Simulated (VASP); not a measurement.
# Y3Mg (Fm-3m) in VASP: notebook

Runs on Y3Mg. Level: r2SCAN. Tasks: single point.

Program: VASP 6.6.1. These are calculated values, not measurements. Logs are shortened: lines on timing, memory, paths and dates and some standing lists are left out, and cuts for length are marked.

## (1) The cell of the first run

Symmetry: Fm-3m, No. 225, cubic system. Conventional cell: a = 7.889 Å, b = 7.889 Å, c = 7.889 Å, α = 90.00°, β = 90.00°, γ = 90.00°. Y (site symmetry m-3m) has 8 Y at 3.42 Å and 6 Mg at 3.94 Å within 4.5 Å. Y (site symmetry -43m) has 10 Y at 3.42 to 3.94 Å and 4 Mg at 3.42 Å within 4.5 Å. Within 4.5 Å of Mg (site symmetry m-3m) lie 14 Y at 3.42 to 3.94 Å.

## (2) Single point, r2SCAN

The input, POSCAR:

```
Y3Mg
1.0
    0.0000000000      3.9445014185      3.9445014185
    3.9445014185      0.0000000000      3.9445014185
    3.9445014185      3.9445014185      0.0000000000
Y Mg
3 1
Direct
    0.5000000000      0.5000000000      0.5000000000
    0.2500000000      0.2500000000      0.2500000000
    0.7500000000      0.7500000000      0.7500000000
    0.0000000000      0.0000000000      0.0000000000
```

The input, INCAR.step1:

```
PREC     = Accurate       # precision mode
ENCUT    = 520            # plane-wave cutoff, eV
ISMEAR   = -1             # smearing method
SIGMA    = 0.1            # smearing width, eV
LREAL    = F              # projectors in reciprocal space
LASPH    = T              # aspherical terms in the spheres
NELM     = 80             # most SCF steps
NBANDS   = 26             # bands
GGA      = PE             # functional
ALGO     = Normal         # electronic algorithm
EDIFF    = 1E-4           # SCF threshold, eV
LWAVE    = T              # write WAVECAR
LCHARG   = F              # write CHGCAR
```

The input, INCAR.step2:

```
PREC     = Accurate       # precision mode
ENCUT    = 520            # plane-wave cutoff, eV
EDIFF    = 1E-7           # SCF threshold, eV
ISMEAR   = -1             # smearing method
SIGMA    = 0.1            # smearing width, eV
LREAL    = F              # projectors in reciprocal space
LASPH    = T              # aspherical terms in the spheres
NELM     = 80             # most SCF steps
ALGO     = Normal         # electronic algorithm
ISIF     = 2              # what is computed and relaxed
LWAVE    = F              # write WAVECAR
LCHARG   = T              # write CHGCAR
METAGGA  = R2SCAN         # meta-GGA
LMIXTAU  = T            
LELF     = T              # ELF
LVHAR    = T            
NBANDS   = 26             # bands
ISTART   = 1
```

The input, KPOINTS:

```
Automatic mesh
0
Gamma
  5 5 5
```

Potentials or basis: VASP PAW PBE potentials, release 64 (Y_sv, Mg).

Started as:

```bash
cat potpaw_PBE.64/Y_sv/POTCAR potpaw_PBE.64/Mg/POTCAR > POTCAR
cp INCAR.step1 INCAR
mpirun -np 1 vasp_std > vasp.out
cp INCAR.step2 INCAR
mpirun -np 1 vasp_std > vasp.out
```

OUTCAR:

```text
PREC = Accurate
   ENCUT = 520
   EDIFF = 1E-7
   ISMEAR = -1
   LREAL = F
   LASPH = T
   NELM = 80
   ISIF = 2
   METAGGA = R2SCAN
   ISTART = 1

 ion  position               nearest neighbor table
   1  0.500  0.500  0.500-   2 3.42   2 3.42   2 3.42   2 3.42   3 3.42   3 3.42   3 3.42   3 3.42
                             4 3.94   4 3.94   4 3.94   4 3.94   4 3.94   4 3.94
   2  0.250  0.250  0.250-   4 3.42   4 3.42   4 3.42   1 3.42   4 3.42   1 3.42   1 3.42   1 3.42
                             3 3.94   3 3.94   3 3.94   3 3.94   3 3.94   3 3.94
   3  0.750  0.750  0.750-   1 3.42   1 3.42   1 3.42   1 3.42   4 3.42   4 3.42   4 3.42   4 3.42
                             2 3.94   2 3.94   2 3.94   2 3.94   2 3.94   2 3.94
   4  0.000  0.000  0.000-   3 3.42   3 3.42   3 3.42   2 3.42   3 3.42   2 3.42   2 3.42   2 3.42
                             1 3.94   1 3.94   1 3.94   1 3.94   1 3.94   1 3.94

  LATTYP: Found a face centered cubic cell.
 ALAT       =     7.8890028370

  Lattice vectors:

 A1 = (   0.0000000000,   3.9445014185,   3.9445014185)
 A2 = (   3.9445014185,   0.0000000000,   3.9445014185)
 A3 = (   3.9445014185,   3.9445014185,   0.0000000000)

Analysis of symmetry for initial positions (statically):
=====================================================================
 Subroutine PRICEL returns:
 Original cell was already a primitive cell.

 Routine SETGRP: Setting up the symmetry group for a
 face centered cubic supercell.

 Subroutine GETGRP returns: Found 48 space group operations
 (whereof 48 operations were pure point group operations)
 out of a pool of 48 trial point group operations.

The static configuration has the point symmetry O_h .

Analysis of symmetry for dynamics (positions and initial velocities):
=====================================================================
 Subroutine PRICEL returns:
 Original cell was already a primitive cell.

 Routine SETGRP: Setting up the symmetry group for a
 face centered cubic supercell.

 Subroutine GETGRP returns: Found 48 space group operations
 (whereof 48 operations were pure point group operations)
 out of a pool of 48 trial point group operations.

The dynamic configuration has the point symmetry O_h .

 Subroutine INISYM returns: Found 48 space group operations
 (whereof 48 operations are pure point group operations),
 and found     1 'primitive' translations

----------------------------------------------------------------------------------------

                                     Primitive cell

  volume of cell :     122.7457

  direct lattice vectors                    reciprocal lattice vectors
     0.000000000  3.944501418  3.944501418    -0.126758732  0.126758732  0.126758732
     3.944501418  0.000000000  3.944501418     0.126758732 -0.126758732  0.126758732
     3.944501418  3.944501418  0.000000000     0.126758732  0.126758732 -0.126758732

  length of vectors
     5.578367403  5.578367403  5.578367403     0.219552565  0.219552565  0.219552565

  position of ions in fractional coordinates (direct lattice)
     0.500000000  0.500000000  0.500000000
     0.250000000  0.250000000  0.250000000
     0.750000000  0.750000000  0.750000000
     0.000000000  0.000000000  0.000000000

  ion indices of the primitive-cell ions
   primitive index   ion index
                 1           1
                 2           2
                 3           3
                 4           4

----------------------------------------------------------------------------------------

 KPOINTS: Automatic mesh

Automatic generation of k-mesh.
 Grid dimensions read from file:
 generate k-points for:    5    5    5

 Generating k-lattice:

  Cartesian coordinates                     Fractional coordinates (reciprocal lattice)
    -0.025351746  0.025351746  0.025351746     0.200000000  0.000000000  0.000000000
     0.025351746 -0.025351746  0.025351746     0.000000000  0.200000000  0.000000000
     0.025351746  0.025351746 -0.025351746     0.000000000  0.000000000  0.200000000

  Length of vectors
     0.043910513  0.043910513  0.043910513

  Shift w.r.t. Gamma in fractional coordinates (k-lattice)
     0.000000000  0.000000000  0.000000000

 Subroutine IBZKPT returns following result:
 ===========================================

 Found     10 irreducible k-points:

 Following reciprocal coordinates:
            Coordinates               Weight
  0.000000  0.000000  0.000000      1.000000
  0.200000  0.000000  0.000000      8.000000
  0.400000  0.000000  0.000000      8.000000
  0.200000  0.200000  0.000000      6.000000
  0.400000  0.200000  0.000000     24.000000
 -0.400000  0.200000  0.000000     24.000000
 -0.200000  0.200000  0.000000     12.000000
  0.400000  0.400000  0.000000      6.000000
 -0.400000  0.400000  0.000000     12.000000
 -0.400000  0.400000  0.200000     24.000000
   k-points           NKPTS =     10   k-points in BZ     NKDIM =     10   number of bands    NBANDS=     26
   number of dos      NEDOS =    301   number of ions     NIONS =      4
   total plane-waves  NPLWV =  74088
   dimension x,y,z NGX =    42 NGY =   42 NGZ =   42
   dimension x,y,z NGXF=    84 NGYF=   84 NGZF=   84
   ions per type =               3   1
   NGX,Y,Z   is equivalent  to a cutoff of  12.52, 12.52, 12.52 a.u.
   NGXF,Y,Z  is equivalent  to a cutoff of  25.03, 25.03, 25.03 a.u.
 SYSTEM =  unknown system
   PREC   = accura    normal or accurate (medium, high low for compatibility)
   ISTART =      1    job   : 0-new  1-cont  2-samecut
   ICHARG =      0    charge: 1-file 2-atom 10-const
   ISPIN  =      1    spin polarized calculation?
   LNONCOLLINEAR =      F non collinear calculations
   LSORBIT =      F    spin-orbit coupling
   LASPH  =      T    aspherical Exc in radial PAW
   ENCUT  =  520.0 eV  38.22 Ry    6.18 a.u.  10.37 10.37 10.37*2*pi/ulx,y,z
   NELM   =     80;   NELMIN=  2; NELMDL=  0     # of ELM steps
   EDIFF  = 0.1E-06   stopping-criterion for ELM
   LREAL  =      F    real-space projection
   EDIFFG = 0.1E-05   stopping-criterion for IOM
   NSW    =      0    number of steps for IOM
   IBRION =     -1    ionic relax: 0-MD 1-quasi-New 2-CG
   NFREE  =      0    steps in history (QN), initial steepest desc. (CG)
   ISIF   =      2    stress and relaxation
   ISYM   =      2    0-nonsym 1-usesym 2-fastsym
   POTIM  = 0.5000    time-step for ionic-motion
   TEBEG  =    0.0;   TEEND  =   0.0 temperature during run
   PSTRESS=    0.0 pullay stress
   NELECT =      35.0000    total number of electrons
   NUPDOWN=      -1.0000    fix difference up-down
   EMIN   =  10.00;   EMAX   =-10.00  energy-range for DOS
   EFERMI =   0.00;   METHOD = LEGACY
   ISMEAR =    -1;   SIGMA  =   0.10  broadening in eV -4-tet -1-fermi 0-gaus
   EFERMI_NEDOS =   21; number of points for ismear=-14 and -15
   IALGO  =     38    algorithm
   IMIX   =      4    mixing-type and parameters
     AMIX     =   0.40;   BMIX     =  1.00
     AMIX_MAG =   1.60;   BMIX_MAG =  1.00
  volume/ion in A,a.u.               =      30.69       207.08
  Fermi-wavevector in a.u.,A,eV,Ry     =   1.077528  2.036233 15.797282  1.161067
  Thomas-Fermi vector in A             =   2.213443
   LORBIT       =      0    0 simple, 1 ext, 2 COOP (PROOUT), +10 PAW based schemes
   METAGGA = R2SCAN    functional components
   LHFCALC =     F    Hartree Fock is set to
   AEXX    =    0.0000 exact exchange contribution
   IVDW    =     0    specifies the selected vdW correction
   LEPSILON=     F    determine dielectric tensor
   LRPA    =     F    only Hartree local field effects (RPA)
 non-spin polarized calculation
  energy-cutoff  :      520.00
  volume of cell :      122.75
 maximum number of plane-waves:      3324
 NGX is ok and might be reduce to    42
   NGX = 21   NGY = 21   NGZ = 21

 number of electron      35.0000000 magnetization

 Free energy of the ion-electron system (eV)
  ---------------------------------------------------
  ext. energy  EPLUGINS =         0.00000000
  ---------------------------------------------------
  free energy    TOTEN  =       -64.84693498 eV

  energy without entropy =      -64.65398337  energy(sigma->0) =      -64.75045918

 E-fermi :   3.0057     XC(G=0):  -9.8295

 val. band max:        2.9955780272   @ k =   0.4000   0.2000   0.0000
 cond. band min:       3.0699420944   @ k =   0.2000   0.0000   0.0000
 fundamental gap:      0.0743640671
 Fermi energy:         3.0056849341

 k-point     1 :       0.0000    0.0000    0.0000
  band No.  band energies     occupation
      1     -41.5696      2.00000
      2     -41.4558      2.00000
      3     -41.4417      2.00000
      4     -21.0018      2.00000
      5     -21.0018      2.00000
      6     -21.0018      2.00000
[... 18 lines left out ...]
     25       6.4862      0.00000
     26       7.0889      0.00000

 k-point     2 :       0.2000    0.0000    0.0000
  band No.  band energies     occupation
      1     -41.5622      2.00000
      2     -41.4578      2.00000
      3     -41.4471      2.00000
      4     -21.0251      2.00000
      5     -21.0244      2.00000
      6     -21.0244      2.00000
[... 18 lines left out ...]
     25       6.9740      0.00000
     26       7.0725      0.00000

 k-point     3 :       0.4000    0.0000    0.0000
  band No.  band energies     occupation
      1     -41.5479      2.00000
      2     -41.4644      2.00000
      3     -41.4550      2.00000
      4     -21.0522      2.00000
      5     -21.0522      2.00000
      6     -21.0235      2.00000
[... 166 lines left out ...]
 k-point     9 :      -0.4000    0.4000    0.0000
  band No.  band energies     occupation
      1     -41.5351      2.00000
      2     -41.4686      2.00000
      3     -41.4637      2.00000
      4     -21.1094      2.00000
      5     -21.1051      2.00000
      6     -20.9497      2.00000
[... 18 lines left out ...]
     25       5.7753      0.00000
     26       6.2163      0.00000

 k-point    10 :      -0.4000    0.4000    0.2000
  band No.  band energies     occupation
      1     -41.5376      2.00000
      2     -41.4652      2.00000
      3     -41.4646      2.00000
      4     -21.1142      2.00000
      5     -21.0555      2.00000
      6     -21.0058      2.00000
[... 18 lines left out ...]
     25       5.8062      0.00000
     26       6.4200      0.00000

------------------------ aborting loop because EDIFF is reached ----------------------------------------

  FORCE on cell =-STRESS in cart. coord.  units (eV):
  Direction    XX          YY          ZZ          XY          YZ          ZX
  --------------------------------------------------------------------------------------
  -------------------------------------------------------------------------------------
  Total       -0.2446605     -0.2446605     -0.2446605      0.0000000      0.0000000     -0.0000000
  in kB       -3.1935088     -3.1935088     -3.1935088      0.0000000      0.0000000     -0.0000000
  external PRESSURE =      -3.1935088 kB  Pullay stress =       0.0000000 kB

 VOLUME and BASIS-vectors are now :
 -----------------------------------------------------------------------------
  energy-cutoff  :      520.00
  volume of cell :      122.75
      direct lattice vectors                 reciprocal lattice vectors
     0.000000000  3.944501418  3.944501418    -0.126758732  0.126758732  0.126758732
     3.944501418  0.000000000  3.944501418     0.126758732 -0.126758732  0.126758732
     3.944501418  3.944501418  0.000000000     0.126758732  0.126758732 -0.126758732

 POSITION                                       TOTAL-FORCE (eV/Angst)
 -----------------------------------------------------------------------------------
      3.94450      3.94450      3.94450        -0.000000     -0.000000     -0.000000
      1.97225      1.97225      1.97225        -0.000000     -0.000000     -0.000000
      5.91675      5.91675      5.91675         0.000000      0.000000      0.000000
      0.00000      0.00000      0.00000        -0.000000     -0.000000     -0.000000
 -----------------------------------------------------------------------------------
    total drift:                               -0.000000     -0.000000     -0.000000

  FREE ENERGIE OF THE ION-ELECTRON SYSTEM (eV)
  ---------------------------------------------------
  free  energy   TOTEN  =       -64.8469349783 eV

  energy  without entropy=      -64.6539833737  energy(sigma->0) =      -64.75045918
```

It took 3.3 min on 1 thread of Intel Xeon Platinum 8488C (Sapphire Rapids), shared host; peak memory 0.3 GiB.

Results:

```
Free energy            : -64.8469 eV
Pressure               : -0.3 GPa
Band gap on the k mesh : zero (an odd number of electrons rules out a gap without spin polarisation)
```

Caveat: the PAW data sets were made with another functional, which shifts forces and pressure a little.

## (3) Single point, r2SCAN

This run uses another cell than the first one, of 31.29 Å³/atom.

The input, POSCAR:

```
Y3Mg
1.0
    0.0000000000      3.9701157818      3.9701157818
    3.9701157818      0.0000000000      3.9701157818
    3.9701157818      3.9701157818      0.0000000000
Y Mg
3 1
Direct
    0.5000000000      0.5000000000      0.5000000000
    0.2500000000      0.2500000000      0.2500000000
    0.7500000000      0.7500000000      0.7500000000
    0.0000000000      0.0000000000      0.0000000000
```

The input, INCAR.step1:

```
PREC     = Accurate       # precision mode
ENCUT    = 520            # plane-wave cutoff, eV
ISMEAR   = -1             # smearing method
SIGMA    = 0.1            # smearing width, eV
LREAL    = False          # projectors in reciprocal space
LASPH    = True           # aspherical terms in the spheres
NELM     = 80             # most SCF steps
NBANDS   = 26             # bands
GGA      = PE             # functional
ALGO     = Normal         # electronic algorithm
EDIFF    = 1E-4           # SCF threshold, eV
LWAVE    = True           # write WAVECAR
LCHARG   = False          # write CHGCAR
```

The input, INCAR.step2:

```
PREC     = Accurate       # precision mode
ENCUT    = 520            # plane-wave cutoff, eV
EDIFF    = 1E-6           # SCF threshold, eV
ISMEAR   = -1             # smearing method
SIGMA    = 0.1            # smearing width, eV
LREAL    = False          # projectors in reciprocal space
LASPH    = True           # aspherical terms in the spheres
NELM     = 80             # most SCF steps
ALGO     = Normal         # electronic algorithm
ISIF     = 2              # what is computed and relaxed
LWAVE    = False          # write WAVECAR
LCHARG   = False          # write CHGCAR
METAGGA  = R2SCAN         # meta-GGA
LMIXTAU  = True         
NBANDS   = 26             # bands
ISTART   = 1
```

KPOINTS is that of step 2.

Potentials or basis: VASP PAW PBE potentials, release 64 (Y_sv, Mg).

Started as:

```bash
cat potpaw_PBE.64/Y_sv/POTCAR potpaw_PBE.64/Mg/POTCAR > POTCAR
cp INCAR.step1 INCAR
mpirun -np 1 vasp_std > vasp.out
cp INCAR.step2 INCAR
mpirun -np 1 vasp_std > vasp.out
```

It took 2.3 min on 1 thread of Intel Xeon Platinum 8488C (Sapphire Rapids), shared host; peak memory 0.3 GiB.

Results (log left out):

```
Free energy            : -64.8369 eV
Pressure               : -1.1 GPa
Band gap on the k mesh : zero (an odd number of electrons rules out a gap without spin polarisation)
```

Levels at points of the mesh, in eV from the Fermi level:
| k point | band 14 | band 15 | band 16 | band 17 | band 18 | band 19 | band 20 | band 21 |
| --- | --- | --- | --- | --- | --- | --- | --- | --- |
| (0.00, 0.00, 0.00) | -1.05 | -1.05 | -0.74 | -0.74 | -0.74 | 0.42 | 0.42 | 0.42 |

Caveat: the PAW data sets were made with another functional, which shifts forces and pressure a little.

## (4) Single point, r2SCAN

This run uses another cell than the first one, of 31.89 Å³/atom.

The input, POSCAR:

```
Y3Mg
1.0
    0.0000000000      3.9954038253      3.9954038253
    3.9954038253      0.0000000000      3.9954038253
    3.9954038253      3.9954038253      0.0000000000
Y Mg
3 1
Direct
    0.5000000000      0.5000000000      0.5000000000
    0.2500000000      0.2500000000      0.2500000000
    0.7500000000      0.7500000000      0.7500000000
    0.0000000000      0.0000000000      0.0000000000
```

The input, INCAR.step1:

```
SYSTEM = Y3Mg
ALGO = Normal
EDIFF = 1E-4
ENCUT = 520
GGA = PE
ISMEAR = -1
LASPH = .TRUE.
LCHARG = .FALSE.
LREAL = .FALSE.
LWAVE = .TRUE.
NBANDS = 26
NELM = 80
PREC = Accurate
SIGMA = 0.1
```

The input, INCAR.step2:

```
SYSTEM = Y3Mg
ALGO = Normal
EDIFF = 1E-6
ENCUT = 520
ISIF = 2
ISMEAR = -1
ISTART = 1
LASPH = .TRUE.
LCHARG = .FALSE.
LMIXTAU = .TRUE.
LREAL = .FALSE.
LWAVE = .FALSE.
METAGGA = R2SCAN
NBANDS = 26
NELM = 80
PREC = Accurate
SIGMA = 0.1
```

The input, KPOINTS:

```
k-points
0
G
  5 5 5
  0 0 0
```

Started as:

```bash
cat potpaw_PBE.64/Y_sv/POTCAR potpaw_PBE.64/Mg/POTCAR > POTCAR
cp INCAR.step1 INCAR
mpirun -np 1 vasp_std > vasp.out
cp INCAR.step2 INCAR
mpirun -np 1 vasp_std > vasp.out
```

It took 3.5 min on 1 thread of Intel Xeon Platinum 8488C (Sapphire Rapids), shared host; peak memory 0.31 GiB.

It converged, with:

```yaml
Free_energy: -64.8164 eV
Pressure: -1.7 GPa
Band_gap_on_the_k_mesh: zero (an odd number of electrons rules out a gap without spin polarisation)
```

Levels at points of the mesh, in eV from the Fermi level:
```
           k point  band 13  band 14  band 15  band 16  band 17  band 18  band 19  band 20  band 21  band 22
(0.00, 0.00, 0.00)    -5.41    -1.01    -1.01    -0.73    -0.73    -0.73     0.41     0.41     0.41     3.25
```

Caveat: the PAW data sets were made with another functional, which shifts forces and pressure a little.

## (5) The runs side by side

```tsv
cell	gap on the mesh (eV)	pressure (GPa)
a = 5.578 Å, angles 60.0°, 4 atoms	none	-0.3
a = 5.615 Å, angles 60.0°, 4 atoms	none	-1.1
a = 5.650 Å, angles 60.0°, 4 atoms	none	-1.7
```

Alike in all rows: task single point; level r2SCAN; potentials or basis VASP PAW PBE potentials, release 64 (Y_sv, Mg); no spin polarisation; k mesh 5 × 5 × 5; cutoff (eV) 520; smearing fermi-dirac 0.1 eV.

Caveats: the PAW data sets were made with another functional, which shifts forces and pressure a little.

Absolute energies hang on the potentials; compare differences alone.
